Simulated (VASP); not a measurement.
# ZrS in VASP: single point with PBEsol

Aim: the single point of ZrS with PBEsol.

All numbers are computed with VASP 6.6.1; they aren't measurements. Logs are shortened: lines on timing, memory, paths and dates and some standing lists are left out, and cuts for length are marked.

## 1. The cell of the first run

The typed cell holds 4 atoms: a = 3.653 Å, b = 3.653 Å, c = 5.166 Å, α = 90.00°, β = 90.00°, γ = 90.00°.

## 2. Single point, PBEsol (all S atoms moved 0.2 Å in one direction)

The input, INCAR:

```
ALGO     = Normal         # electronic algorithm
EDIFF    = 1E-6           # SCF threshold, eV
ENCUT    = 500            # plane-wave cutoff, eV
GGA      = PS             # functional
GGA_COMPAT= F            
ISIF     = 2              # what is computed and relaxed
ISMEAR   = 0              # smearing method
LASPH    = T              # aspherical terms in the spheres
LCHARG   = F              # write CHGCAR
LREAL    = F              # projectors in reciprocal space
LWAVE    = F              # write WAVECAR
NBANDS   = 26             # bands
NELM     = 120            # most SCF steps
PREC     = Accurate       # precision mode
SIGMA    = 0.15           # smearing width, eV
```

The input, KPOINTS:

```
k-points
0
Gamma
  10 10 8
```

The input, POSCAR:

```
ZrS
1.0
    0.0000000000     -2.5830753501     -2.5830753501
    0.0000000000      2.5830753501     -2.5830753501
    5.1661507002      0.0000000000      0.0000000000
Zr S
2 2
Direct
    0.5123043098      0.4767765828      0.4945849246
    1.0123043098      0.9767765828     -0.0054150754
    0.4876956902      0.5232234172      0.0054150754
   -0.0123043098      0.0232234172      0.5054150754
```

Potentials or basis: VASP PAW PBE potentials, release 64 (Zr_sv, S).

The run is started by

```
$ cat potpaw_PBE.64/Zr_sv/POTCAR potpaw_PBE.64/S/POTCAR > POTCAR
$ mpirun -np 1 vasp_std > vasp.out
```

OUTCAR:

```text
EDIFF = 1E-6
   ENCUT = 500
   GGA = PS
   ISIF = 2
   ISMEAR = 0
   LASPH = T
   LREAL = F
   NELM = 120
   PREC = Accurate

 ion  position               nearest neighbor table
   1  0.512  0.477  0.495-   4 2.40   4 2.53   3 2.53   3 2.65   4 2.65   4 2.77   2 3.65   2 3.65
                             2 3.65   2 3.65   2 3.65   2 3.65   2 3.65   2 3.65
   2  0.012  0.977  0.995-   3 2.40   3 2.53   4 2.53   4 2.65   3 2.65   3 2.77   1 3.65   1 3.65
                             1 3.65   1 3.65   1 3.65   1 3.65   1 3.65   1 3.65
   3  0.488  0.523  0.005-   2 2.40   2 2.53   1 2.53   1 2.65   2 2.65   2 2.77
   4  0.988  0.023  0.505-   1 2.40   1 2.53   2 2.53   2 2.65   1 2.65   1 2.77

  LATTYP: Found a simple tetragonal cell.
 ALAT       =     3.6530201927
 C/A-ratio  =     1.4142135624

  Lattice vectors:

 A1 = (   0.0000000000,  -2.5830753501,  -2.5830753501)
 A2 = (   0.0000000000,   2.5830753501,  -2.5830753501)
 A3 = (   5.1661507002,   0.0000000000,   0.0000000000)

Analysis of symmetry for initial positions (statically):
=====================================================================
 Subroutine PRICEL returns following result:

  LATTYP: Found a face centered cubic cell.
 ALAT       =     5.1661507002

  Lattice vectors:

 A1 = (  -2.5830753501,   0.0000000000,   2.5830753501)
 A2 = (  -2.5830753501,  -2.5830753501,   0.0000000000)
 A3 = (  -0.0000000000,  -2.5830753501,   2.5830753501)

   2 primitive cells build up your supercell.

 Routine SETGRP: Setting up the symmetry group for a
 simple tetragonal supercell.

 Subroutine GETGRP returns: Found  1 space group operations
 (whereof  1 operations were pure point group operations)
 out of a pool of 16 trial point group operations.

The static configuration has the point symmetry C_1 .

Analysis of symmetry for dynamics (positions and initial velocities):
=====================================================================
 Subroutine PRICEL returns following result:

  LATTYP: Found a face centered cubic cell.
 ALAT       =     5.1661507002

  Lattice vectors:

 A1 = (  -2.5830753501,   0.0000000000,   2.5830753501)
 A2 = (  -2.5830753501,  -2.5830753501,   0.0000000000)
 A3 = (  -0.0000000000,  -2.5830753501,   2.5830753501)

   2 primitive cells build up your supercell.

 Routine SETGRP: Setting up the symmetry group for a
 simple tetragonal supercell.

 Subroutine GETGRP returns: Found  1 space group operations
 (whereof  1 operations were pure point group operations)
 out of a pool of 16 trial point group operations.

The dynamic configuration has the point symmetry C_1 .

 Subroutine INISYM returns: Found  1 space group operations
 (whereof  1 operations are pure point group operations),
 and found     2 'primitive' translations

----------------------------------------------------------------------------------------

                                     Primitive cell

  volume of cell :      34.4700

  direct lattice vectors                    reciprocal lattice vectors
    -2.583075350  0.000000000  2.583075350    -0.193567718  0.193567718  0.193567718
    -2.583075350 -2.583075350  0.000000000    -0.193567718 -0.193567718 -0.193567718
    -0.000000000 -2.583075350  2.583075350     0.193567718 -0.193567718  0.193567718

  length of vectors
     3.653020193  3.653020193  3.653020193     0.335269122  0.335269122  0.335269122

  position of ions in fractional coordinates (direct lattice)
     0.993110766  0.017719385  0.017808342
     0.506889234  0.482280615  0.482191658

  ion indices of the primitive-cell ions
   primitive index   ion index
                 1           1
                 2           3

----------------------------------------------------------------------------------------

 KPOINTS: k-points

Automatic generation of k-mesh.
 Grid dimensions read from file:
 generate k-points for:   10   10    8

 Generating k-lattice:

  Cartesian coordinates                     Fractional coordinates (reciprocal lattice)
     0.000000000 -0.019356772 -0.019356772     0.100000000  0.000000000  0.000000000
     0.000000000  0.019356772 -0.019356772     0.000000000  0.100000000  0.000000000
     0.024195965  0.000000000  0.000000000     0.000000000  0.000000000  0.125000000

  Length of vectors
     0.027374609  0.027374609  0.024195965

  Shift w.r.t. Gamma in fractional coordinates (k-lattice)
     0.000000000  0.000000000  0.000000000

 Subroutine IBZKPT returns following result:
 ===========================================

 Found    404 irreducible k-points:

 Following reciprocal coordinates:
            Coordinates               Weight
  0.000000  0.000000  0.000000      1.000000
  0.100000  0.000000  0.000000      2.000000
  0.000000  0.100000  0.000000      2.000000
  0.200000  0.000000  0.000000      2.000000
  0.000000  0.200000  0.000000      2.000000
  0.300000  0.000000  0.000000      2.000000
[... 16 lines left out ...]
 -0.100000  0.400000  0.000000      2.000000
 -0.400000  0.100000  0.000000      2.000000
 [... further k-points ...]
   k-points           NKPTS =    404   k-points in BZ     NKDIM =    404   number of bands    NBANDS=     26
   number of dos      NEDOS =    301   number of ions     NIONS =      4
   total plane-waves  NPLWV =  31360
   dimension x,y,z NGX =    28 NGY =   28 NGZ =   40
   dimension x,y,z NGXF=    56 NGYF=   56 NGZF=   80
   ions per type =               2   2
   NGX,Y,Z   is equivalent  to a cutoff of  12.74, 12.74, 12.87 a.u.
   NGXF,Y,Z  is equivalent  to a cutoff of  25.49, 25.49, 25.74 a.u.
 SYSTEM =  unknown system
   PREC   = accura    normal or accurate (medium, high low for compatibility)
   ISTART =      0    job   : 0-new  1-cont  2-samecut
   ICHARG =      2    charge: 1-file 2-atom 10-const
   ISPIN  =      1    spin polarized calculation?
   LNONCOLLINEAR =      F non collinear calculations
   LSORBIT =      F    spin-orbit coupling
   LASPH  =      T    aspherical Exc in radial PAW
   ENCUT  =  500.0 eV  36.75 Ry    6.06 a.u.   6.66  6.66  9.42*2*pi/ulx,y,z
   NELM   =    120;   NELMIN=  2; NELMDL= -5     # of ELM steps
   EDIFF  = 0.1E-05   stopping-criterion for ELM
   LREAL  =      F    real-space projection
   EDIFFG = 0.1E-04   stopping-criterion for IOM
   NSW    =      0    number of steps for IOM
   IBRION =     -1    ionic relax: 0-MD 1-quasi-New 2-CG
   NFREE  =      0    steps in history (QN), initial steepest desc. (CG)
   ISIF   =      2    stress and relaxation
   ISYM   =      2    0-nonsym 1-usesym 2-fastsym
   POTIM  = 0.5000    time-step for ionic-motion
   TEBEG  =    0.0;   TEEND  =   0.0 temperature during run
   PSTRESS=    0.0 pullay stress
   NELECT =      36.0000    total number of electrons
   NUPDOWN=      -1.0000    fix difference up-down
   EMIN   =  10.00;   EMAX   =-10.00  energy-range for DOS
   EFERMI =   0.00;   METHOD = LEGACY
   ISMEAR =     0;   SIGMA  =   0.15  broadening in eV -4-tet -1-fermi 0-gaus
   EFERMI_NEDOS =   21; number of points for ismear=-14 and -15
   IALGO  =     38    algorithm
   IMIX   =      4    mixing-type and parameters
     AMIX     =   0.40;   BMIX     =  1.00
     AMIX_MAG =   1.60;   BMIX_MAG =  1.00
  volume/ion in A,a.u.               =      17.23       116.31
  Fermi-wavevector in a.u.,A,eV,Ry     =   1.318313  2.491251 23.646240  1.737950
  Thomas-Fermi vector in A             =   2.448292
   LORBIT       =      0    0 simple, 1 ext, 2 COOP (PROOUT), +10 PAW based schemes
   GGA     = PS    functional components
   LHFCALC =     F    Hartree Fock is set to
   AEXX    =    0.0000 exact exchange contribution
   IVDW    =     0    specifies the selected vdW correction
   LEPSILON=     F    determine dielectric tensor
   LRPA    =     F    only Hartree local field effects (RPA)
 non-spin polarized calculation
 Gauss-broadening in eV      SIGMA  =   0.15
  energy-cutoff  :      500.00
  volume of cell :       68.94
 maximum number of plane-waves:      1772
   NGX = 13   NGY = 13   NGZ = 19

 number of electron      35.9999998 magnetization

 Free energy of the ion-electron system (eV)
  ---------------------------------------------------
  ext. energy  EPLUGINS =         0.00000000
  ---------------------------------------------------
  free energy    TOTEN  =       -32.78329794 eV

  energy without entropy =      -32.75964072  energy(sigma->0) =      -32.77146933

 E-fermi :  11.1644     XC(G=0): -11.6806

 val. band max:       11.1533036386   @ k =   0.2000   0.0000   0.3750
 cond. band min:      11.1677944367   @ k =  -0.1000   0.2000   0.1250
 fundamental gap:      0.0144907981
 Fermi energy:        11.1643699138

 k-point     1 :       0.0000    0.0000    0.0000
  band No.  band energies     occupation
      1     -38.5356      2.00000
      2     -38.4910      2.00000
      3     -16.8718      2.00000
      4     -16.7083      2.00000
      5     -16.6721      2.00000
      6     -16.5718      2.00000
[... 18 lines left out ...]
     25      13.7402      0.00000
     26      13.7698      0.00000

 k-point     2 :       0.1000    0.0000    0.0000
  band No.  band energies     occupation
      1     -38.5334      2.00000
      2     -38.4910      2.00000
      3     -16.8621      2.00000
      4     -16.7223      2.00000
      5     -16.6724      2.00000
      6     -16.5936      2.00000
[... 18 lines left out ...]
     25      13.7017      0.00000
     26      13.7610      0.00000

 k-point     3 :       0.0000    0.1000    0.0000
  band No.  band energies     occupation
      1     -38.5334      2.00000
      2     -38.4910      2.00000
      3     -16.8622      2.00000
      4     -16.7182      2.00000
      5     -16.6758      2.00000
      6     -16.5890      2.00000
[... 572 lines left out ...]
 k-point    23 :      -0.1000    0.4000    0.0000
  band No.  band energies     occupation
      1     -38.5084      2.00000
      2     -38.4953      2.00000
      3     -16.8491      2.00000
      4     -16.8240      2.00000
      5     -16.7354      2.00000
      6     -16.6388      2.00000
[... 18 lines left out ...]
     25      14.9227      0.00000
     26      15.5523      0.00000

 k-point    24 :      -0.4000    0.1000    0.0000
  band No.  band energies     occupation
      1     -38.5081      2.00000
      2     -38.4951      2.00000
      3     -16.8614      2.00000
      4     -16.8356      2.00000
      5     -16.7355      2.00000
      6     -16.6376      2.00000
[... 18 lines left out ...]
     25      14.7549      0.00000
     26      15.4239      0.00000

 [... further k-points ...]

------------------------ aborting loop because EDIFF is reached ----------------------------------------

  FORCE on cell =-STRESS in cart. coord.  units (eV):
  Direction    XX          YY          ZZ          XY          YZ          ZX
  --------------------------------------------------------------------------------------
  -------------------------------------------------------------------------------------
  Total        0.1239551      3.5409640      0.1861082     -0.2102817      0.1792657      0.0549143
  in kB        2.8807392     82.2926183      4.3251864     -4.8869838      4.1661650      1.2762190
  external PRESSURE =      29.8328480 kB  Pullay stress =       0.0000000 kB

 VOLUME and BASIS-vectors are now :
 -----------------------------------------------------------------------------
  energy-cutoff  :      500.00
  volume of cell :       68.94
      direct lattice vectors                 reciprocal lattice vectors
     0.000000000 -2.583075350 -2.583075350     0.000000000 -0.193567718 -0.193567718
     0.000000000  2.583075350 -2.583075350     0.000000000  0.193567718 -0.193567718
     5.166150700  0.000000000  0.000000000     0.193567718  0.000000000  0.000000000

 POSITION                                       TOTAL-FORCE (eV/Angst)
 -----------------------------------------------------------------------------------
      2.55510     -0.09177     -2.55487         0.351428      1.333575     -0.388512
      5.13818      2.49130     -2.55487         0.351428      1.333575     -0.388512
      0.02798      0.09177     -2.61128        -0.351428     -1.333575      0.388512
      2.61105     -2.49130     -2.61128        -0.351428     -1.333575      0.388512
 -----------------------------------------------------------------------------------
    total drift:                                0.000049      0.000160      0.000051

  FREE ENERGIE OF THE ION-ELECTRON SYSTEM (eV)
  ---------------------------------------------------
  free  energy   TOTEN  =       -32.7832979352 eV

  energy  without entropy=      -32.7596407187  energy(sigma->0) =      -32.77146933
```

Run time: 9 min. Hardware: 1 thread of Oxide Virtual Turin-like, shared host; peak memory 0.57 GiB.

What came out:

- Free energy: -32.7833 eV
- Pressure: 3.0 GPa
- Largest force: 1.433 eV/Å
- Band gap on the k mesh: zero (bands 18 and 19 overlap by 2.69 eV)

Forces in eV/Å, atoms in the order of the input:
```
Zr   0.351  1.334 -0.389
Zr   0.351  1.334 -0.389
S   -0.351 -1.334  0.389
S   -0.351 -1.334  0.389
```

Levels at points of the mesh, in eV from the Fermi level:
| k point | band 16 | band 17 | band 18 | band 19 | band 20 | band 21 |
| --- | --- | --- | --- | --- | --- | --- |
| (0.00, 0.00, 0.00) | -3.81 | -2.96 | -1.41 | -1.13 | -0.95 | -0.55 |
| (0.50, 0.00, 0.00) | -5.70 | 0.20 | 0.20 | 0.97 | 0.97 | 1.35 |
| (0.00, 0.50, 0.00) | -5.69 | 0.32 | 0.32 | 0.85 | 0.85 | 1.43 |
| (0.50, 0.50, 0.00) | -4.46 | -3.47 | -2.96 | 0.67 | 0.73 | 2.53 |
| (0.00, 0.00, 0.50) | -4.44 | -2.37 | -2.37 | -0.14 | -0.14 | 1.06 |
| (0.50, 0.00, 0.50) | -5.99 | 1.28 | 1.36 | 1.53 | 1.55 | 1.80 |
| (0.00, 0.50, 0.50) | -6.03 | 1.36 | 1.47 | 1.53 | 1.59 | 1.79 |
| (0.50, 0.50, 0.50) | -5.80 | -0.23 | -0.23 | 0.05 | 0.05 | 2.13 |

Caveat: the cell differs from its parent crystal (all S atoms moved 0.2 Å in one direction); the stress differs along the axes, from 0 to 8 GPa; the PAW data sets were made with another functional, which shifts forces and pressure a little.
